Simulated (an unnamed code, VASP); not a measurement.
# BN: VASP beside the unnamed code, part 2 of 3

Aim: how closely do two programs agree when they are given the same cell, functional and k mesh? The cell is taken from a series of runs on this material, whose earlier steps may have relaxed, scaled, displaced or heated it; both programs get it as it stands.

VASP 6.6.1 and the unnamed code.

So far: The structure; VASP: zone-centre phonons, PBEsol with D3(BJ), pair 1.

## 3. The unnamed code: zone-centre phonons, PBEsol with D3(BJ), pair 1

Level of this step: the unnamed code beside VASP: Kohn-Sham DFT, plane waves, PBEsol with D3(BJ) (unnamed code).

The unnamed code runs on its PAW soft_1 files.

The same cell, functional and mesh now go to the unnamed code, which takes its cutoff from its data sets.

Input file input.yaml:

```yaml
crystal:
  lattice:
    - [2.4897538093, 0.0, 0.0]
    - [-1.2448769047, 2.156190048, 0.0]
    - [0.0, 0.0, 5.8184799105]
  atoms:
    - { symbol: B, position: [0.3333333333, 0.6666666667, 0.25] }
    - { symbol: B, position: [0.6666666667, 0.3333333333, 0.75] }
    - { symbol: "N", position: [0.3333333333, 0.6666666667, 0.75] }
    - { symbol: "N", position: [0.6666666667, 0.3333333333, 0.25] }
kpoints:
  mp_grid: { grid: [12, 12, 4] }
hamiltonian:
  xc: pbesol
  dispersion: d3bj
  pseudopotentials: { kind: paw, paw: { folder: soft_1 }, xc_functional: pbe }
scf:
  occupations: { method: fixed }
output:
  eigenvalues: true
phonons:
  method: dfpt
  dielectric: true
  rigid_motions: translations
```

Run with:

```sh
$ dft run input.yaml --threads 4 --pin off --max-ram 16384MiB --backend cpu --events-out ev --progress --plain --runs-dir out
```

Numbers of over 12 decimals in the logs are rounded to 6 here.

What it wrote:

```text
Engine: dft, aarch64-unknown-linux-gnu
Pseudopotentials: kind: paw
Pseudopotential: B, paw, valence charge 3, recommended cutoff 420 eV (normal), soft_1/B.paw
Pseudopotential: N, paw, valence charge 5, recommended cutoff 420 eV (normal), soft_1/N.paw
Functional definition: PBEsol
  exchange = pbesol_x
  correlation = pbesol_c
Crystal: 4 atoms, lattice volume = 31.236 Å³
Basis set: ecut = 420 eV, 589 PW (Γ), exchange–correlation on 36×36×80 points (8 copies of the dense FFT grid, shifted against one another)
Bands: 12, of which v1, the nominal top of the filled ones, is band 8 counted from 1 (7 counted from 0)
Symmetry: 24 space group operations
k-points: 164 of 576 (irreducible under 2 space group operations, time reversal used)
Non-local potential: B, projectors of the file, l = 0: 2, l = 1: 2, l = 2: 1
Non-local potential: N, projectors of the file, l = 0: 2, l = 1: 2, l = 2: 1
PAW form: soft (Blöchl's): semilocal exchange-correlation on the pseudo side does not see the compensation charge
PAW frozen core: B, regenerated for the run's functional, and the local potential with it (the file was generated under x = pbe(κ = 0.804, μ = 0.219515), c = pbe(β = 0.066725))
PAW frozen core: N, regenerated for the run's functional, and the local potential with it (the file was generated under x = pbe(κ = 0.804, μ = 0.219515), c = pbe(β = 0.066725))
PAW one-centre angular grid: B, 110 points (default); XC on 64 Gauss nodes
PAW one-centre angular grid: N, 110 points (default); XC on 64 Gauss nodes
Initial density: superposition of atomic densities (chi_scale 0.1, normalization cell, long waves kept (reshape's long-wave potential 0.00 eV rms))
Initial wavefunctions: pseudopotential atomic-orbital guess
Functional: x = pbesol(κ = 0.804, μ = 0.123457), c = pbesol(β = 0.046)
SCF iter   1: F=—  HF=-1070.393608 eV  |F-HF|=—  |Δ(HF+E_count)|=         —  Δρ=1.53e-1  dr2=6.85e0  ethr=3.10e-3  ⟨swp⟩=4.7  Hψ=9756  notcnv=0  defer=143
preconditioner: auto → none  [insulator: Δε(μ)=5.469 eV  Ē_g=17.238 eV  n_scr=4 (ndim 8)  ℏωp=26.6 eV  f_vac=0.000  ε∞_Penn≈3.4]
SCF iter   2: F=—  HF=-1068.153140 eV  |F-HF|=—  |Δ(HF+E_count)|=    2.24e0  Δρ=6.95e-2  dr2=7.85e-1  ethr=3.10e-3  ⟨swp⟩=2.8  Hψ=5473  notcnv=0  defer=307
SCF iter   3: F=—  HF=-1067.940789 eV  |F-HF|=—  |Δ(HF+E_count)|=   2.12e-1  Δρ=2.34e-2  dr2=9.27e-2  ethr=3.10e-3  ⟨swp⟩=2.5  Hψ=4202  notcnv=0  defer=289
SCF iter   4: F=—  HF=-1067.927758 eV  |F-HF|=—  |Δ(HF+E_count)|=   1.30e-2  Δρ=1.02e-2  dr2=1.89e-2  ethr=5.80e-4  ⟨swp⟩=1.0  Hψ=2512  notcnv=0  defer=277
SCF iter   5: F=—  HF=-1067.924379 eV  |F-HF|=—  |Δ(HF+E_count)|=   3.38e-3  Δρ=1.96e-3  dr2=7.02e-4  ethr=1.18e-4  ⟨swp⟩=3.0  Hψ=3623  notcnv=0  defer=327
SCF iter   6: F=—  HF=-1067.924309 eV  |F-HF|=—  |Δ(HF+E_count)|=   7.04e-5  Δρ=2.63e-4  dr2=1.28e-5  ethr=4.39e-6  ⟨swp⟩=3.0  Hψ=3501  notcnv=0  defer=320
SCF iter   7: F=—  HF=-1067.924307 eV  |F-HF|=—  |Δ(HF+E_count)|=   2.35e-6  Δρ=1.61e-5  dr2=5.25e-8  ethr=7.98e-8  ⟨swp⟩=2.6  Hψ=3353  notcnv=0  defer=10
SCF iter   8: F=—  HF=-1067.924306 eV  |F-HF|=—  |Δ(HF+E_count)|=   2.39e-7  Δρ=6.29e-7  dr2=8.21e-11  ethr=1.00e-12  ⟨swp⟩=6.5  Hψ=14327  notcnv=0
SCF iter   9: F=-1067.924306 eV  HF=-1067.924306 eV  |F-HF|=6.82e-13  |Δ(HF+E_count)|=  1.73e-11  Δρ=4.95e-8  dr2=5.65e-13  ethr=1.00e-12  ⟨swp⟩=3.8  Hψ=8994  notcnv=0
SCF 1 converged in 9 iterations: F = -1067.924306 eV  dr2 = 5.65e-13
  greatest PAW one-centre occupation: 0.800 electrons in one spin orbital (limit 2), on the N atom at site 3 (counted from 0), in its partial waves of l = 0
DFPT response loops at Γ: preconditioner auto → Resta (q_TF=auto, 2.440 Å⁻¹)  ε∞=3.9 (no band partly filled); β = 1.00, the filter's whole step (`scf.mixing.beta` (0.50) is not read by the response loops at its default; to damp them type it under 1.00, their step now; it binds the ground state too); Broyden in place of MSR1
── the response to a field inside a basis, on 12×12×4 k-points: an SCF that follows is theirs, and a resumed run solves both again ──
Bands: 9, of which v1, the nominal top of the filled ones, is band 8 counted from 1 (7 counted from 0)
k-points: 84 of 576 (irreducible under 8 space group operations)
Initial density: handed on by an earlier stage of this run
Initial wavefunctions: pseudopotential atomic-orbital guess (no wavefunctions were taken with the density)
Eigensolver: Dense (84 Hₖ)
SCF iter   1: F=—  HF=-1067.926189 eV  |F-HF|=—  |Δ(HF+E_count)|=         —  Δρ=2.92e-4  dr2=3.45e-6  ethr=1.00e-1
preconditioner: auto → none  [insulator: Δε(μ)=4.042 eV  Ē_g=13.422 eV  n_scr=4 (ndim 8)  ℏωp=26.6 eV  f_vac=0.000  ε∞_Penn≈4.9]
SCF iter   2: F=—  HF=-1067.926192 eV  |F-HF|=—  |Δ(HF+E_count)|=   2.52e-6  Δρ=1.41e-4  dr2=8.80e-7  ethr=2.16e-8
SCF iter   3: F=—  HF=-1067.926193 eV  |F-HF|=—  |Δ(HF+E_count)|=   1.06e-6  Δρ=4.15e-5  dr2=2.64e-7  ethr=5.50e-9
SCF iter   4: F=-1067.926193 eV  HF=-1067.926193 eV  |F-HF|=6.13e-10  |Δ(HF+E_count)|=   4.22e-8  Δρ=3.99e-6  dr2=1.44e-9  ethr=1.65e-9
SCF 1 converged in 4 iterations: F = -1067.926193 eV  dr2 = 1.44e-9
DFPT response loops at Γ: mixed as the last ones told, above
SCF converged after 9 iterations
Free energy (F): -1067.924306 eV
Harris-Foulkes:  -1067.924306 eV  (|F-HF|=6.82e-13)
Internal energy: -1067.924306 eV  (E = F + TS)
E sigma→0 (E₀):  -1067.924306 eV
Fermi energy:    6.353389 eV
--- Per-component energies (eV) ---
  E_band       = -14.245495
  E_kinetic    = 364.455600
  E_local      = -538.228402  (includes V_loc(G=0)·N_el)
  E_nonlocal   = 86.961183
  E_hartree    = 173.744497
  E_xc         = -183.005939
  E_vxc        = -226.837468  (∫ρ·V_xc dr)
  E_paw        = -398.538183  (= ΣΔE_a)
  E_vpaw       = -48.087281  (= ΣTr[D̂ρ^β])
  E_aug_tail   = 0.001885  (compensation charges beyond the density's cutoff)
  E_ewald      = -572.935161
  E_disp       = -0.465405  (pairwise vdW)
  E_core_change = 0.085619  (= ΣΔE_core)
  E_smearing   = -0.000000  (= −TS)
  E_closure    = -0.000000  (closes the sum)
  Σ components = -1067.924306   (vs F -1067.924306, Δ=0.00e0)
--- Band table (eV; the first three rows and the last of 164) ---
  k-point 0: bands = [... 4 lower, 4.9470, 4.9470, 5.0747, 5.0747, 12.4426, 17.8124, 17.8124, 18.0738]
  k-point 1: bands = [... 4 lower, 4.9655, 4.9655, 5.0559, 5.0559, 13.4658, 17.3775, 17.8593, 17.8593]
  k-point 2: bands = [... 4 lower, 5.0103, 5.0103, 5.0103, 5.0103, 15.5769, 15.5769, 17.9764, 17.9764]
  k-point 163: bands = [... 4 lower, 0.3570, 0.3570, 5.0857, 5.0857, 11.9312, 11.9312, 18.7833, 18.7833]
--- Phonons (Γ-DFPT): 4 representative perturbations + reference, on 164 of 576 k-points (Σ response iterations 12) ---
  k mesh reduced under 2 symmetry operations, with k and −k counted as one. Each operation leaves every solved perturbation unchanged. A smaller set is not considered because the run solves the response to a homogeneous field
  ASR residual: 2.690e-5 → 0.000e0 eV/Å²; symmetrization residual: 5.627e-7 eV/Å²
  pairwise dispersion correction: d3bj (s6 = 1.0, s8 = 2.9491, a1 = 0.4466, a2_bohr = 6.1742), with the weights of each atom's references fixed at the reference crystal's, and the forces and stress that the weights' published response gives there kept as a pressure on the atom's counted neighbours (hamiltonian.dispersion)
  ASR residual per site (eV/Å²): 2.69e-5 2.69e-5 2.33e-5 2.33e-5
  Γ frequencies (cm⁻¹): 0.00 0.00 0.00 86.19 86.19 213.85 675.13 783.25 1390.92 1390.92 1393.08 1393.08
  ε∞ (high-frequency dielectric tensor):
        5.237103     0.000000    -0.000000
        0.000000     5.237103     0.000000
       -0.000000    -0.000000     3.632906
  ε⁰ (static dielectric tensor: ions relaxed, cell fixed):
        7.212639     0.000000    -0.000000
        0.000000     7.212639     0.000000
       -0.000000     0.000000     5.147399
  ε⁰ − ε∞ (ionic part):
        1.975536     0.000000    -0.000000
        0.000000     1.975536     0.000000
       -0.000000     0.000000     1.514494
  softest optical mode at Γ: 86.19 cm⁻¹; the repairs (sum rule, projections) moved no ω² at Γ by more than (0.92 cm⁻¹)²
  Born effective charges Z* (e; rows j = field, columns β = displacement):
    site 0:
         2.72054    0.00000   -0.00000
         0.00000    2.72054   -0.00000
        -0.00000   -0.00000    1.15620
    site 1:
         2.72054    0.00000   -0.00000
         0.00000    2.72054   -0.00000
        -0.00000   -0.00000    1.15620
    site 2:
        -2.72054   -0.00000    0.00000
        -0.00000   -2.72054    0.00000
         0.00000    0.00000   -1.15620
    site 3:
        -2.72054   -0.00000    0.00000
        -0.00000   -2.72054    0.00000
         0.00000    0.00000   -1.15620
  Z* charge neutrality: 1.557e-3 e pre-enforcement
  solved inside a basis spanned on kpoints, on 12×12×4 k-points, its susceptibility summed on 16×16×6: ε∞ is read to err by 1.6e-2, Z* by 1.1e-2 e (field_mesh: kpoints solves on kpoints); Z* is corrected for what the basis lacks
  optical modes at Γ without the LO–TO term, one row a degenerate level:
      ω (cm⁻¹)  modes    IR ((D/Å)²/amu)
         86.19      2             0.0000
        213.85      1             0.0000
        675.13      1            10.1097
[...]
optical modes at Γ + LO–TO along q̂ = [1.0000, 0.0000, 0.0000]:
      ω (cm⁻¹)  modes    IR ((D/Å)²/amu)
[...]
optical modes at Γ + LO–TO along q̂ = [0.0000, 1.0000, 0.0000]:
      ω (cm⁻¹)  modes    IR ((D/Å)²/amu)
[...]
1393.08      2             0.0000
       1632.31      1            55.9732
  optical modes at Γ + LO–TO along q̂ = [0.0000, 0.0000, 1.0000]:
      ω (cm⁻¹)  modes    IR ((D/Å)²/amu)
         86.19      2             0.0000
        213.85      1             0.0000
        783.25      1             0.0000
        803.63      1            10.1097
       1390.92      2           111.9464
       1393.08      2             0.0000
```

Elapsed: 16 s, on 4 threads of Arm Neoverse V2, shared host; peak memory 0.53 GiB.

## 4. Comparison

Known differences besides the potentials themselves: fixed occupations in the unnamed code, narrow Gaussian smearing in VASP; the cutoff is 420 eV in the unnamed code and 600 eV in VASP; the unnamed code makes its cores anew for this functional, VASP keeps those of its PBE data sets; the unnamed code takes the dispersion share of the force constants at frozen C6 weights, VASP differentiates the full forces; VASP uses finite displacements, the unnamed code perturbation theory. Total energies have different zeros and are not compared.

The two programs side by side:

```
                  quantity  unnamed   VASP  difference
optical mode 1 to 2 (cm⁻¹)    86.2    85.7     +0.53 %
     optical mode 3 (cm⁻¹)   213.8   214.2     -0.17 %
     optical mode 4 (cm⁻¹)   675.1   675.0     +0.02 %
     optical mode 5 (cm⁻¹)   783.2   783.6     -0.05 %
optical mode 6 to 7 (cm⁻¹)  1390.9  1391.5     -0.04 %
optical mode 8 to 9 (cm⁻¹)  1393.1  1393.7     -0.04 %
```

Modes are paired by rising frequency, not by their patterns, so a pair may set unlike modes beside each other; they are those without the splitting of longitudinal modes.

## 5. The unnamed code: zone-centre phonons, PBEsol with D3(BJ), pair 2

Second derivatives magnify differences that forces hide, and they need a tight electronic threshold. The cell compared in this pair holds 31.93 Å³, against 31.24 Å³ for the pair before.

The cell is taken from a series of runs on this material, whose earlier steps may have relaxed, scaled, displaced or heated it; both programs get it as it stands.

Changes to input.yaml since step 3:

```diff
@@ -2,5 +2,5 @@
   lattice:
-    - [2.4897538093, 0.0, 0.0]
-    - [-1.2448769047, 2.156190048, 0.0]
-    - [0.0, 0.0, 5.8184799105]
+    - [2.4923550109, 0.0, 0.0]
+    - [-1.2461775055, 2.1584427546, 0.0]
+    - [0.0, 0.0, 5.9353708788]
   atoms:
```

What it wrote:

```text
[...]
Crystal: 4 atoms, lattice volume = 31.930 Å³
Basis set: ecut = 420 eV, 601 PW (Γ), exchange–correlation on 36×36×80 points (8 copies of the dense FFT grid, shifted against one another)
Bands: 12, of which v1, the nominal top of the filled ones, is band 8 counted from 1 (7 counted from 0)
Symmetry: 24 space group operations
k-points: 164 of 576 (irreducible under 2 space group operations, time reversal used)
[...]
optical modes at Γ + LO–TO along q̂ = [1.0000, 0.0000, 0.0000]:
      ω (cm⁻¹)  modes    IR ((D/Å)²/amu)
[...]
optical modes at Γ + LO–TO along q̂ = [0.0000, 1.0000, 0.0000]:
      ω (cm⁻¹)  modes    IR ((D/Å)²/amu)
[...]
optical modes at Γ + LO–TO along q̂ = [0.0000, 0.0000, 1.0000]:
      ω (cm⁻¹)  modes    IR ((D/Å)²/amu)
[...]
784.92      1             0.0000
        803.02      1             8.7149
       1385.63      2           111.8394
       1387.10      2             0.0000
[key lines of the parts left out:]
SCF converged after 9 iterations
Free energy (F): -1067.944632 eV
Fermi energy:    6.089069 eV
```

Elapsed: 16 s, on 4 threads of Arm Neoverse V2, shared host; peak memory 0.53 GiB.

## 6. VASP: zone-centre phonons, PBEsol with D3(BJ), pair 2

The same cell, functional and mesh now go to VASP, with its own data sets.

Input file INCAR:

```
SYSTEM = BN
PREC = Accurate
ENCUT = 600
EDIFF = 1E-08
NELM = 120
ISMEAR = 0
SIGMA = 0.01
LREAL = .FALSE.
ALGO = Normal
GGA = PS
IVDW = 12
NBANDS = 14
LORBIT = 11
LWAVE = .FALSE.
LCHARG = .FALSE.
ISIF = 2
IBRION = 6
NFREE = 2
POTIM = 0.015
NSW = 1
LASPH = .TRUE.
GGA_COMPAT = .FALSE.
EFERMI = MIDGAP
KPAR = 2
```

Input file POSCAR:

```
BN
1.0
    2.4923550109      0.0000000000      0.0000000000
   -1.2461775055      2.1584427546      0.0000000000
    0.0000000000      0.0000000000      5.9353708788
B N
2 2
Direct
    0.3333333333      0.6666666667      0.2500000000
    0.6666666667      0.3333333333      0.7500000000
    0.3333333333      0.6666666667      0.7500000000
    0.6666666667      0.3333333333      0.2500000000
```

Input file KPOINTS:

```
Automatic mesh
0
Gamma
12 12 4
0 0 0
```

The projector-augmented-wave data sets are B and N (PBE family, release 64).

Run with:

```sh
$ mpirun -np 2 vasp_std
```

What it wrote:

```text
[banner, memory and clock lines left out]
running    2 mpi-ranks, on    1 nodes
[...]
[... a notice as in an earlier step ...]

 LDA part: xc-table for (Slater+PW92), standard interpolation
 POSCAR, INCAR and KPOINTS ok, starting setup
[...]
entering main loop
       N       E                     dE             d eps       ncg     rms          rms(c)
DAV:   1     0.628302513238E+02    0.62830E+02   -0.90035E+03  1596   0.120E+03
DAV:   2    -0.358332504624E+02   -0.98664E+02   -0.89227E+02  2228   0.276E+02
DAV:   3    -0.398265667418E+02   -0.39933E+01   -0.39654E+01  2106   0.558E+01
DAV:   4    -0.398550691538E+02   -0.28502E-01   -0.28487E-01  1806   0.487E+00
[...]
DAV:  13    -0.364930324791E+02   -0.18448E-07   -0.42244E-07  2130   0.533E-03    0.582E-04
DAV:  14    -0.364930325037E+02   -0.24550E-07   -0.33144E-08  1752   0.143E-03    0.122E-04
DAV:  15    -0.364930325034E+02    0.23874E-09   -0.17091E-09  1302   0.326E-04
   1 F= -.36948537E+02 E0= -.36948537E+02  d E =0.000000E+00
[... from here on, the cycles between the ionic steps are left out ...]
   2 F= -.36943686E+02 E0= -.36943686E+02  d E =0.000000E+00
   3 F= -.36943686E+02 E0= -.36943686E+02  d E =0.000000E+00
   4 F= -.36947143E+02 E0= -.36947143E+02  d E =0.000000E+00
   5 F= -.36947143E+02 E0= -.36947143E+02  d E =0.000000E+00
   6 F= -.36943660E+02 E0= -.36943660E+02  d E =0.000000E+00
   7 F= -.36943660E+02 E0= -.36943660E+02  d E =0.000000E+00
   8 F= -.36947065E+02 E0= -.36947065E+02  d E =0.000000E+00
   9 F= -.36947065E+02 E0= -.36947065E+02  d E =0.000000E+00
 Finite differences progress:
  Degree of freedom:   4/  4
  Displacement:        2/  2
  Total:               8/  8
```

From OUTCAR (step 6):

```text
 Edisp (eV)   -0.45550

 Edisp (eV)   -0.45550

  Total       0.91475     0.91475     0.71695    -0.00000    -0.00000     0.00000
  in kB      45.90045    45.90045    35.97498    -0.00000    -0.00000     0.00000
  external pressure =       42.59 kB  Pullay stress =        0.00 kB

 POSITION                                       TOTAL-FORCE (eV/Angst)
 -----------------------------------------------------------------------------------
     -0.00000      1.43896      1.48384        -0.000000     -0.000000      0.017539
      1.24618      0.71948      4.45153         0.000000      0.000000     -0.177830
     -0.00000      1.43896      4.43653        -0.000000      0.000000      0.196215
      1.24618      0.71948      1.48384        -0.000000      0.000000     -0.035924
 -----------------------------------------------------------------------------------
    total drift:                                0.000000     -0.000000      0.000023

  FREE ENERGIE OF THE ION-ELECTRON SYSTEM (eV)
  ---------------------------------------------------
  free  energy   TOTEN  =       -36.9470648459 eV

  energy  without entropy=      -36.9470648459  energy(sigma->0) =      -36.94706485

[... 1 part as in an earlier step ...]

[... 2 further parts left out ...]
[key lines of the parts left out:]
E-fermi :   5.3031
```

Levels, forces or a CONTCAR printed for this step are those of its last displaced cell, not of the structure at rest.

## 7. Side by side

Compared:

```csv
quantity,unnamed code,VASP,difference
optical mode 1 to 2 (cm⁻¹),78.7,77.9,+0.96 %
optical mode 3 (cm⁻¹),195.7,195.9,-0.12 %
optical mode 4 (cm⁻¹),690.2,690.2,+0.01 %
optical mode 5 (cm⁻¹),784.9,785.2,-0.04 %
optical mode 6 to 7 (cm⁻¹),1385.6,1386.3,-0.05 %
optical mode 8 to 9 (cm⁻¹),1387.1,1387.8,-0.05 %
```

Modes are paired by rising frequency, not by their patterns, so a pair may set unlike modes beside each other; they are those without the splitting of longitudinal modes.

(Part 2 of 3 ends here.)

[Lines on the potential files, build, host, timing and source positions are cut from VASP's logs without a mark.]

[Logs are printed without paths, hosts, clocks, repeated set-up lines and the standing remarks that a program may print on its own settings, such as how far it seeks lower states.]

[Hosts, paths, dates, database ids (printed as entryN), source tags and the programs' standing remarks are cut or masked in the printed files.]

[VASP runs that did not converge can be left out without a line of their own.]
